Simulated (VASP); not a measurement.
# B16P16H (a cell with a defect) in VASP: further runs

Aim: see how the results for B16P16H (a cell with a defect) move with the level of theory and the settings. Levels: PBE, LDA. Tasks: single point.

Program: VASP 6.6.1. These are calculated values, not measurements. Logs are shortened: lines on timing, memory, paths and dates and some standing lists are left out, and cuts for length are marked.

### 1 The cell of the first run

The cell holds a defect, 33 atoms: a = 7.878 Å, b = 7.878 Å, c = 7.878 Å, α = 109.47°, β = 109.47°, γ = 109.47°.

### 2 Single point, PBE

The input, INCAR:

```
SYSTEM = B16P16H
ALGO = Normal ; EDIFF = 1E-6
ENCUT = 420 ; GGA = PE
GGA_COMPAT = .FALSE. ; ISIF = 2
ISMEAR = -1 ; LASPH = .TRUE.
LCHARG = .TRUE. ; LELF = .TRUE.
LREAL = Auto ; LVHAR = .TRUE.
LWAVE = .FALSE. ; NBANDS = 86
NELECT = 128.0 ; NELM = 120
PREC = Accurate ; SIGMA = 0.01
```

The input, KPOINTS:

```
Automatic mesh
0
Gamma
  1 1 1
  0.25 0.25 0.25
```

The input, POSCAR:

```
B16P16H
1.0
   -4.5480984000      4.5480984000     -4.5480984000
    4.5480984000      4.5480984000      4.5480984000
    4.5480984000     -4.5480984000     -4.5480984000
B P H
16 16 1
Direct
    0.0077778660      0.0013260487     -0.0008402413
    0.0002783581      0.2440914647      0.7430997975
    0.0077710500      0.5000957103      0.5003546097
    0.0083504130      0.7512453996      0.2502994438
    0.2582192373      0.0005947541      0.7498117235
    0.2582215460      0.2507815134      0.4996327696
    0.2582634316      0.5015941388      0.2555127215
    0.2582238546      0.7565782878      0.0005822214
    0.5082131688      0.0011688401      0.5002146611
    0.5086713823      0.2518697705      0.2496650029
    0.5161436261      0.5021726223      0.0011882988
    0.5086882025      0.7506091997      0.7509168007
    0.7582168847      0.0003754316      0.2489232643
    0.7581866523      0.2499074119     -0.0005872784
    0.7581821449      0.5003895694      0.7489470764
    0.7581998446      0.7498591060      0.4993685933
    0.0076447335     -0.0013455074      0.7488979350
    0.0076815620      0.2499003759      0.4977080091
    0.0056403793      0.5000215035      0.2501368484
    0.0056388402      0.7510884109     -0.0009184058
    0.2582916852      0.0007411889      0.4997750269
    0.2581776815      0.2488847867      0.2487435188
    0.2579742998      0.4845108452     -0.0163834406
    0.2581728443      0.7496382444      0.7479174153
    0.5107873216      0.0036751623      0.2517076148
    0.5087417414      0.2492985860     -0.0004900949
    0.5087177753      0.5004620173      0.7483261576
    0.5108296470      0.7526828135      0.5027560529
    0.7582780091      0.0006941363     -0.0002803369
    0.7565564105      0.2508661642      0.7498764758
    0.7582503052      0.5006566041      0.4997133527
    0.7600242334      0.7525716682      0.2515827274
    0.2567584070      0.6472016964      0.1459301100
```

Potentials or basis: VASP PAW PBE potentials, release 64 (B, P, H).

The run is started by

```console
$ cat potpaw_PBE.64/B/POTCAR potpaw_PBE.64/P/POTCAR potpaw_PBE.64/H/POTCAR > POTCAR
$ mpirun -np 1 vasp_std > vasp.out
```

OUTCAR:

```text
SYSTEM = B16P16H
   EDIFF = 1E-6
   ENCUT = 420
   GGA = PE
   ISIF = 2
   ISMEAR = -1
   LASPH = .TRUE.
   LREAL = Auto
   NELECT = 128.0
   NELM = 120
   PREC = Accurate

 ion  position               nearest neighbor table
   1  0.008  0.001  0.999-  22 1.96  17 1.96  29 1.97  20 1.97
   2  0.000  0.244  0.743-  23 1.94  30 1.96  18 1.97  17 1.97
   3  0.008  0.500  0.500-  24 1.96  18 1.96  19 1.97  31 1.97
   4  0.008  0.751  0.250-  32 1.96  21 1.97  20 1.97  19 1.97
   5  0.258  0.001  0.750-  17 1.97  26 1.97  21 1.97  24 1.97
   6  0.258  0.251  0.500-  18 1.97  27 1.97  21 1.97  22 1.97
[... 14 lines left out ...]
  21  0.258  0.001  0.500-   9 1.97   4 1.97   5 1.97   6 1.97
  22  0.258  0.249  0.249-   1 1.96  10 1.96   6 1.97   7 1.97
  23  0.258  0.485  0.984-  33 1.48   2 1.94  11 1.95   7 2.10   8 2.10
  24  0.258  0.750  0.748-   3 1.96  12 1.96   5 1.97   8 1.97
  25  0.511  0.004  0.252-  13 1.97  10 1.97   9 1.97   8 1.97
  26  0.509  0.249  1.000-  14 1.96  10 1.96   5 1.97  11 1.97
  27  0.509  0.500  0.748-  15 1.96  12 1.96   6 1.97  11 1.97
  28  0.511  0.753  0.503-  16 1.97  12 1.97   9 1.97   7 1.97
  29  0.758  0.001  1.000-  13 1.96  14 1.96   1 1.97  12 1.97
  30  0.757  0.251  0.750-   2 1.96   9 1.96  15 1.96  14 1.96
  31  0.758  0.501  0.500-  16 1.96  15 1.96  10 1.97   3 1.97
  32  0.760  0.753  0.252-  11 1.96   4 1.96  13 1.96  16 1.96
  33  0.257  0.647  0.146-  23 1.48

  LATTYP: Found a body centered cubic cell.
 ALAT       =     9.0961968000

  Lattice vectors:

 A1 = (  -4.5480984000,   4.5480984000,  -4.5480984000)
 A2 = (   4.5480984000,   4.5480984000,   4.5480984000)
 A3 = (   4.5480984000,  -4.5480984000,  -4.5480984000)

Analysis of symmetry for initial positions (statically):
=====================================================================
 Subroutine PRICEL returns:
 Original cell was already a primitive cell.

 Routine SETGRP: Setting up the symmetry group for a
 body centered cubic supercell.

 Subroutine GETGRP returns: Found  1 space group operations
 (whereof  1 operations were pure point group operations)
 out of a pool of 48 trial point group operations.

The static configuration has the point symmetry C_1 .

Analysis of symmetry for dynamics (positions and initial velocities):
=====================================================================
 Subroutine PRICEL returns:
 Original cell was already a primitive cell.

 Routine SETGRP: Setting up the symmetry group for a
 body centered cubic supercell.

 Subroutine GETGRP returns: Found  1 space group operations
 (whereof  1 operations were pure point group operations)
 out of a pool of 48 trial point group operations.

The dynamic configuration has the point symmetry C_1 .

 Subroutine INISYM returns: Found  1 space group operations
 (whereof  1 operations are pure point group operations),
 and found     1 'primitive' translations

----------------------------------------------------------------------------------------

                                     Primitive cell

  volume of cell :     376.3133

  direct lattice vectors                    reciprocal lattice vectors
    -4.548098400  4.548098400 -4.548098400     0.000000000  0.109936056 -0.109936056
     4.548098400  4.548098400  4.548098400     0.109936056  0.109936056  0.000000000
     4.548098400 -4.548098400 -4.548098400     0.109936056  0.000000000 -0.109936056

  length of vectors
     7.877537507  7.877537507  7.877537507     0.155473061  0.155473061  0.155473061

  position of ions in fractional coordinates (direct lattice)
     0.007777866  0.001326049  0.999159759
     0.000278358  0.244091465  0.743099798
     0.007771050  0.500095710  0.500354610
     0.008350413  0.751245400  0.250299444
     0.258219237  0.000594754  0.749811724
     0.258221546  0.250781513  0.499632770
[... 25 lines left out ...]
     0.760024233  0.752571668  0.251582727
     0.256758407  0.647201696  0.145930110

  ion indices of the primitive-cell ions
   primitive index   ion index
                 1           1
                 2           2
                 3           3
                 4           4
                 5           5
                 6           6
[... 25 lines left out ...]
                32          32
                33          33

----------------------------------------------------------------------------------------

 KPOINTS: Automatic mesh

Automatic generation of k-mesh.
 Grid dimensions read from file:
 generate k-points for:    1    1    1

 Generating k-lattice:

  Cartesian coordinates                     Fractional coordinates (reciprocal lattice)
     0.000000000  0.109936056 -0.109936056     1.000000000  0.000000000  0.000000000
     0.109936056  0.109936056  0.000000000     0.000000000  1.000000000  0.000000000
     0.109936056  0.000000000 -0.109936056     0.000000000  0.000000000  1.000000000

  Length of vectors
     0.155473061  0.155473061  0.155473061

  Shift w.r.t. Gamma in fractional coordinates (k-lattice)
     0.250000000  0.250000000  0.250000000

 Subroutine IBZKPT returns following result:
 ===========================================

 Found      1 irreducible k-points:

 Following reciprocal coordinates:
            Coordinates               Weight
  0.250000  0.250000  0.250000      2.000000
   k-points           NKPTS =      1   k-points in BZ     NKDIM =      1   number of bands    NBANDS=     86
   number of dos      NEDOS =    301   number of ions     NIONS =     33
   total plane-waves  NPLWV = 157464
   dimension x,y,z NGX =    54 NGY =   54 NGZ =   54
   dimension x,y,z NGXF=   108 NGYF=  108 NGZF=  108
   ions per type =              16  16   1
   NGX,Y,Z   is equivalent  to a cutoff of  11.40, 11.40, 11.40 a.u.
   NGXF,Y,Z  is equivalent  to a cutoff of  22.79, 22.79, 22.79 a.u.
 SYSTEM =  B16P16H
   PREC   = accura    normal or accurate (medium, high low for compatibility)
   ISTART =      0    job   : 0-new  1-cont  2-samecut
   ICHARG =      2    charge: 1-file 2-atom 10-const
   ISPIN  =      1    spin polarized calculation?
   LNONCOLLINEAR =      F non collinear calculations
   LSORBIT =      F    spin-orbit coupling
   LASPH  =      T    aspherical Exc in radial PAW
   ENCUT  =  420.0 eV  30.87 Ry    5.56 a.u.  13.16 13.16 13.16*2*pi/ulx,y,z
   NELM   =    120;   NELMIN=  2; NELMDL= -5     # of ELM steps
   EDIFF  = 0.1E-05   stopping-criterion for ELM
   LREAL  =      T    real-space projection
   EDIFFG = 0.1E-04   stopping-criterion for IOM
   NSW    =      0    number of steps for IOM
   IBRION =     -1    ionic relax: 0-MD 1-quasi-New 2-CG
   NFREE  =      0    steps in history (QN), initial steepest desc. (CG)
   ISIF   =      2    stress and relaxation
   ISYM   =      2    0-nonsym 1-usesym 2-fastsym
   POTIM  = 0.5000    time-step for ionic-motion
   TEBEG  =    0.0;   TEEND  =   0.0 temperature during run
   PSTRESS=    0.0 pullay stress
   NELECT =     128.0000    total number of electrons
   NUPDOWN=      -1.0000    fix difference up-down
   EMIN   =  10.00;   EMAX   =-10.00  energy-range for DOS
   EFERMI =   0.00;   METHOD = LEGACY
   ISMEAR =    -1;   SIGMA  =   0.01  broadening in eV -4-tet -1-fermi 0-gaus
   EFERMI_NEDOS =   21; number of points for ismear=-14 and -15
   IALGO  =     38    algorithm
   IMIX   =      4    mixing-type and parameters
     AMIX     =   0.40;   BMIX     =  1.00
     AMIX_MAG =   1.60;   BMIX_MAG =  1.00
  volume/ion in A,a.u.               =      11.40        76.95
  Fermi-wavevector in a.u.,A,eV,Ry     =   1.142777  2.159536 17.768395  1.305940
  Thomas-Fermi vector in A             =   2.279474
   LORBIT       =      0    0 simple, 1 ext, 2 COOP (PROOUT), +10 PAW based schemes
   GGA     = PE    functional components
   LHFCALC =     F    Hartree Fock is set to
   AEXX    =    0.0000 exact exchange contribution
   IVDW    =     0    specifies the selected vdW correction
   LEPSILON=     F    determine dielectric tensor
   LRPA    =     F    only Hartree local field effects (RPA)
 non-spin polarized calculation
  energy-cutoff  :      420.00
  volume of cell :      376.31
 maximum number of plane-waves:      7416
 NGX is ok and might be reduce to    54
   NGX = 27   NGY = 27   NGZ = 27

 number of electron     127.9999990 magnetization

 Free energy of the ion-electron system (eV)
  ---------------------------------------------------
  ext. energy  EPLUGINS =         0.00000000
  ---------------------------------------------------
  free energy    TOTEN  =      -213.39482407 eV

  energy without entropy =     -213.39482407  energy(sigma->0) =     -213.39482407

 E-fermi :   6.6232     XC(G=0): -10.8631

 val. band max:        6.3615183585   @ k =   0.2500   0.2500   0.2500
 cond. band min:       8.6831026584   @ k =   0.2500   0.2500   0.2500
 fundamental gap:      2.3215842999
 Fermi energy:         6.6232327684

 k-point     1 :       0.2500    0.2500    0.2500
  band No.  band energies     occupation
      1      -7.5538      2.00000
      2      -6.8719      2.00000
      3      -6.8471      2.00000
      4      -6.8389      2.00000
      5      -5.2122      2.00000
      6      -4.4328      2.00000
[... 68 lines left out ...]
     75      10.0193      0.00000
     76      10.0252      0.00000
 [bands above 76 left out]

------------------------ aborting loop because EDIFF is reached ----------------------------------------

  FORCE on cell =-STRESS in cart. coord.  units (eV):
  Direction    XX          YY          ZZ          XY          YZ          ZX
  --------------------------------------------------------------------------------------
  -------------------------------------------------------------------------------------
  Total       -7.4698657     -7.5619700     -7.5611865      0.0067285     -0.8485289      0.0065709
  in kB      -31.8034204    -32.1955600    -32.1922241      0.0286470     -3.6126647      0.0279761
  external PRESSURE =     -32.0637348 kB  Pullay stress =       0.0000000 kB

 VOLUME and BASIS-vectors are now :
 -----------------------------------------------------------------------------
  energy-cutoff  :      420.00
  volume of cell :      376.31
      direct lattice vectors                 reciprocal lattice vectors
    -4.548098400  4.548098400 -4.548098400     0.000000000  0.109936056 -0.109936056
     4.548098400  4.548098400  4.548098400     0.109936056  0.109936056  0.000000000
     4.548098400 -4.548098400 -4.548098400     0.109936056  0.000000000 -0.109936056

 POSITION                                       TOTAL-FORCE (eV/Angst)
 -----------------------------------------------------------------------------------
      4.51493     -4.50287     -4.57362         0.003479      0.002284      0.006868
      4.48858     -2.26827     -2.27081        -0.007019     -0.005003      0.004113
      4.51480      0.03417     -0.03652         0.005342     -0.006151     -0.001471
      4.51715      2.31633      2.24037        -0.004380      0.001864     -0.001022
      2.23852     -2.23311     -4.58192         0.003258      0.000246      0.000448
      2.23854      0.04262     -2.30622         0.003246     -0.003277     -0.002608
[... 25 lines left out ...]
      1.11033      5.73521     -1.17812         0.008592     -0.004649      0.001740
      2.43948      3.44760      1.11207        -0.019770      0.012468      0.001081
 -----------------------------------------------------------------------------------
    total drift:                               -0.003375      0.000144     -0.009274

  FREE ENERGIE OF THE ION-ELECTRON SYSTEM (eV)
  ---------------------------------------------------
  free  energy   TOTEN  =      -213.3948240746 eV

  energy  without entropy=     -213.3948240745  energy(sigma->0) =     -213.39482407
```

Wall time 63 s (1 thread of Intel Xeon Platinum 8375C at 2.90GHz (Ice Lake), shared host); peak memory 0.38 GiB.

What came out:

| Property | Result |
| --- | --- |
| Free energy | -213.3948 eV |
| Largest force | 0.046 eV/Å |

Forces on the atoms (eV/Å):
```
B    0.003  0.002  0.007
B   -0.007 -0.005  0.004
B    0.005 -0.006 -0.001
B   -0.004  0.002 -0.001
B    0.003  0.000  0.000
B    0.003 -0.003 -0.003
B   -0.017 -0.001  0.010
B   -0.013 -0.021 -0.014
B    0.003 -0.003  0.003
B   -0.004  0.000 -0.002
B   -0.014 -0.002  0.002
B   -0.002  0.002  0.000
B    0.001  0.000  0.001
B   -0.003  0.006 -0.003
B   -0.004  0.003 -0.005
B    0.003  0.000 -0.002
P   -0.002  0.005 -0.001
P   -0.005 -0.006 -0.004
P    0.005  0.000  0.002
P    0.009 -0.001  0.009
P    0.009 -0.003  0.001
P    0.007  0.006  0.000
P    0.035  0.017 -0.025
P    0.007  0.009  0.001
P   -0.005  0.007  0.001
P   -0.002  0.001  0.002
P   -0.004  0.000 -0.004
P   -0.010 -0.002  0.002
P    0.005 -0.006  0.005
P    0.002 -0.009  0.006
P    0.006 -0.001  0.005
P    0.009 -0.005  0.002
H   -0.020  0.012  0.001
```

Caveat: the k points lie up to 0.98 Å⁻¹ apart; the cell carries a net charge on a neutralising background, which shifts energy and pressure; the cell is charged against a uniform background, so pressure and absolute levels hang on convention.

### 3 Single point, LDA

The input, INCAR:

```
SYSTEM = B16P16H
PREC = Accurate
ENCUT = 420
EDIFF = 1E-6
ISMEAR = -1
SIGMA = 0.01
LREAL = Auto
LASPH = .True.
NELM = 120
ALGO = Normal
ISIF = 2
LWAVE = .False.
LCHARG = .True.
GGA = CA
LELF = .True.
LVHAR = .True.
NBANDS = 86
NELECT = 128.0
GGA_COMPAT = .False.
```

KPOINTS is that of step 2.

The input, POSCAR:

```
B16P16H
1.0
   -4.5480984000      4.5480984000     -4.5480984000
    4.5480984000      4.5480984000      4.5480984000
    4.5480984000     -4.5480984000     -4.5480984000
B P H
16 16 1
Direct
    0.0077779000      0.0013260700     -0.0008402000
    0.0002783000      0.2440914700      0.7430997900
    0.0077710400      0.5000957500      0.5003545700
    0.0083504600      0.7512454500      0.2502995400
    0.2582192900      0.0005947500      0.7498116900
    0.2582215500      0.2507815200      0.4996328100
    0.2582634400      0.5015941400      0.2555127700
    0.2582238100      0.7565782700      0.0005822200
    0.5082131800      0.0011688400      0.5002147000
    0.5086713800      0.2518697600      0.2496650600
    0.5161436800      0.5021726700      0.0011883000
    0.5086881800      0.7506091300      0.7509167500
    0.7582168400      0.0003754400      0.2489233100
    0.7581865700      0.2499074000     -0.0005872800
    0.7581822000      0.5003895900      0.7489471300
    0.7581998800      0.7498591600      0.4993686600
    0.0076447400     -0.0013455000      0.7488979200
    0.0076815000      0.2499003500      0.4977080100
    0.0056403400      0.5000215200      0.2501367900
    0.0056388200      0.7510884500     -0.0009183800
    0.2582916800      0.0007412100      0.4997750200
    0.2581776400      0.2488847300      0.2487435100
    0.2579742700      0.4845108500     -0.0163834000
    0.2581728700      0.7496382900      0.7479174800
    0.5107873000      0.0036751400      0.2517075800
    0.5087417000      0.2492985300     -0.0004901800
    0.5087177300      0.5004620100      0.7483262000
    0.5108296300      0.7526828500      0.5027560700
    0.7582780300      0.0006941000     -0.0002803600
    0.7565564600      0.2508662000      0.7498765000
    0.7582503000      0.5006566700      0.4997133400
    0.7600242300      0.7525716200      0.2515827500
    0.2567584900      0.6472017100      0.1459301400
```

Potentials or basis: VASP PAW LDA potentials, release 64 (B, P, H).

The run is started by

```console
$ cat potpaw_LDA.64/B/POTCAR potpaw_LDA.64/P/POTCAR potpaw_LDA.64/H/POTCAR > POTCAR
$ mpirun -np 1 vasp_std > vasp.out
```

Run time: 50 s. Hardware: 1 thread of Intel Xeon Platinum 8375C at 2.90GHz (Ice Lake), shared host; peak memory 0.3 GiB.

The run converged. Its results:

```yaml
Free_energy: -236.9381 eV
Largest_force: 0.136 eV/Å
```

Forces on the atoms (eV/Å):
```
B    0.003  0.003  0.004
B    0.000  0.019 -0.020
B    0.004 -0.004 -0.002
B   -0.004  0.001  0.000
B    0.000  0.000  0.000
B    0.000 -0.002 -0.002
B   -0.029  0.008  0.020
B   -0.025 -0.030 -0.022
B    0.003 -0.002  0.003
B   -0.005 -0.002 -0.001
B   -0.007 -0.026  0.026
B   -0.003  0.002  0.002
B    0.002  0.003  0.000
B   -0.002  0.004 -0.003
B   -0.002  0.003 -0.003
B    0.004  0.001 -0.004
P   -0.004  0.002  0.005
P   -0.006 -0.012  0.000
P    0.006  0.000  0.001
P    0.010  0.000  0.008
P    0.012 -0.003  0.001
P    0.013  0.001 -0.006
P   -0.116  0.017 -0.025
P    0.013  0.015  0.007
P   -0.003  0.006  0.001
P   -0.003  0.007 -0.002
P   -0.005  0.003 -0.009
P   -0.008 -0.002  0.003
P    0.004 -0.006  0.004
P   -0.001 -0.011  0.009
P    0.005 -0.001  0.005
P    0.006 -0.002 -0.001
H    0.136  0.011  0.002
```

Levels at points of the mesh, in eV from the Fermi level:
```csv
k point,band 62,band 63,band 64,band 65,band 66,band 67
"(0.25, 0.25, 0.25)",-0.26,-0.26,-0.25,2.04,2.94,3.04
```

Caveat: the k points lie up to 0.98 Å⁻¹ apart; the cell carries a net charge on a neutralising background, which shifts energy and pressure; the cell is charged against a uniform background, so pressure and absolute levels hang on convention.
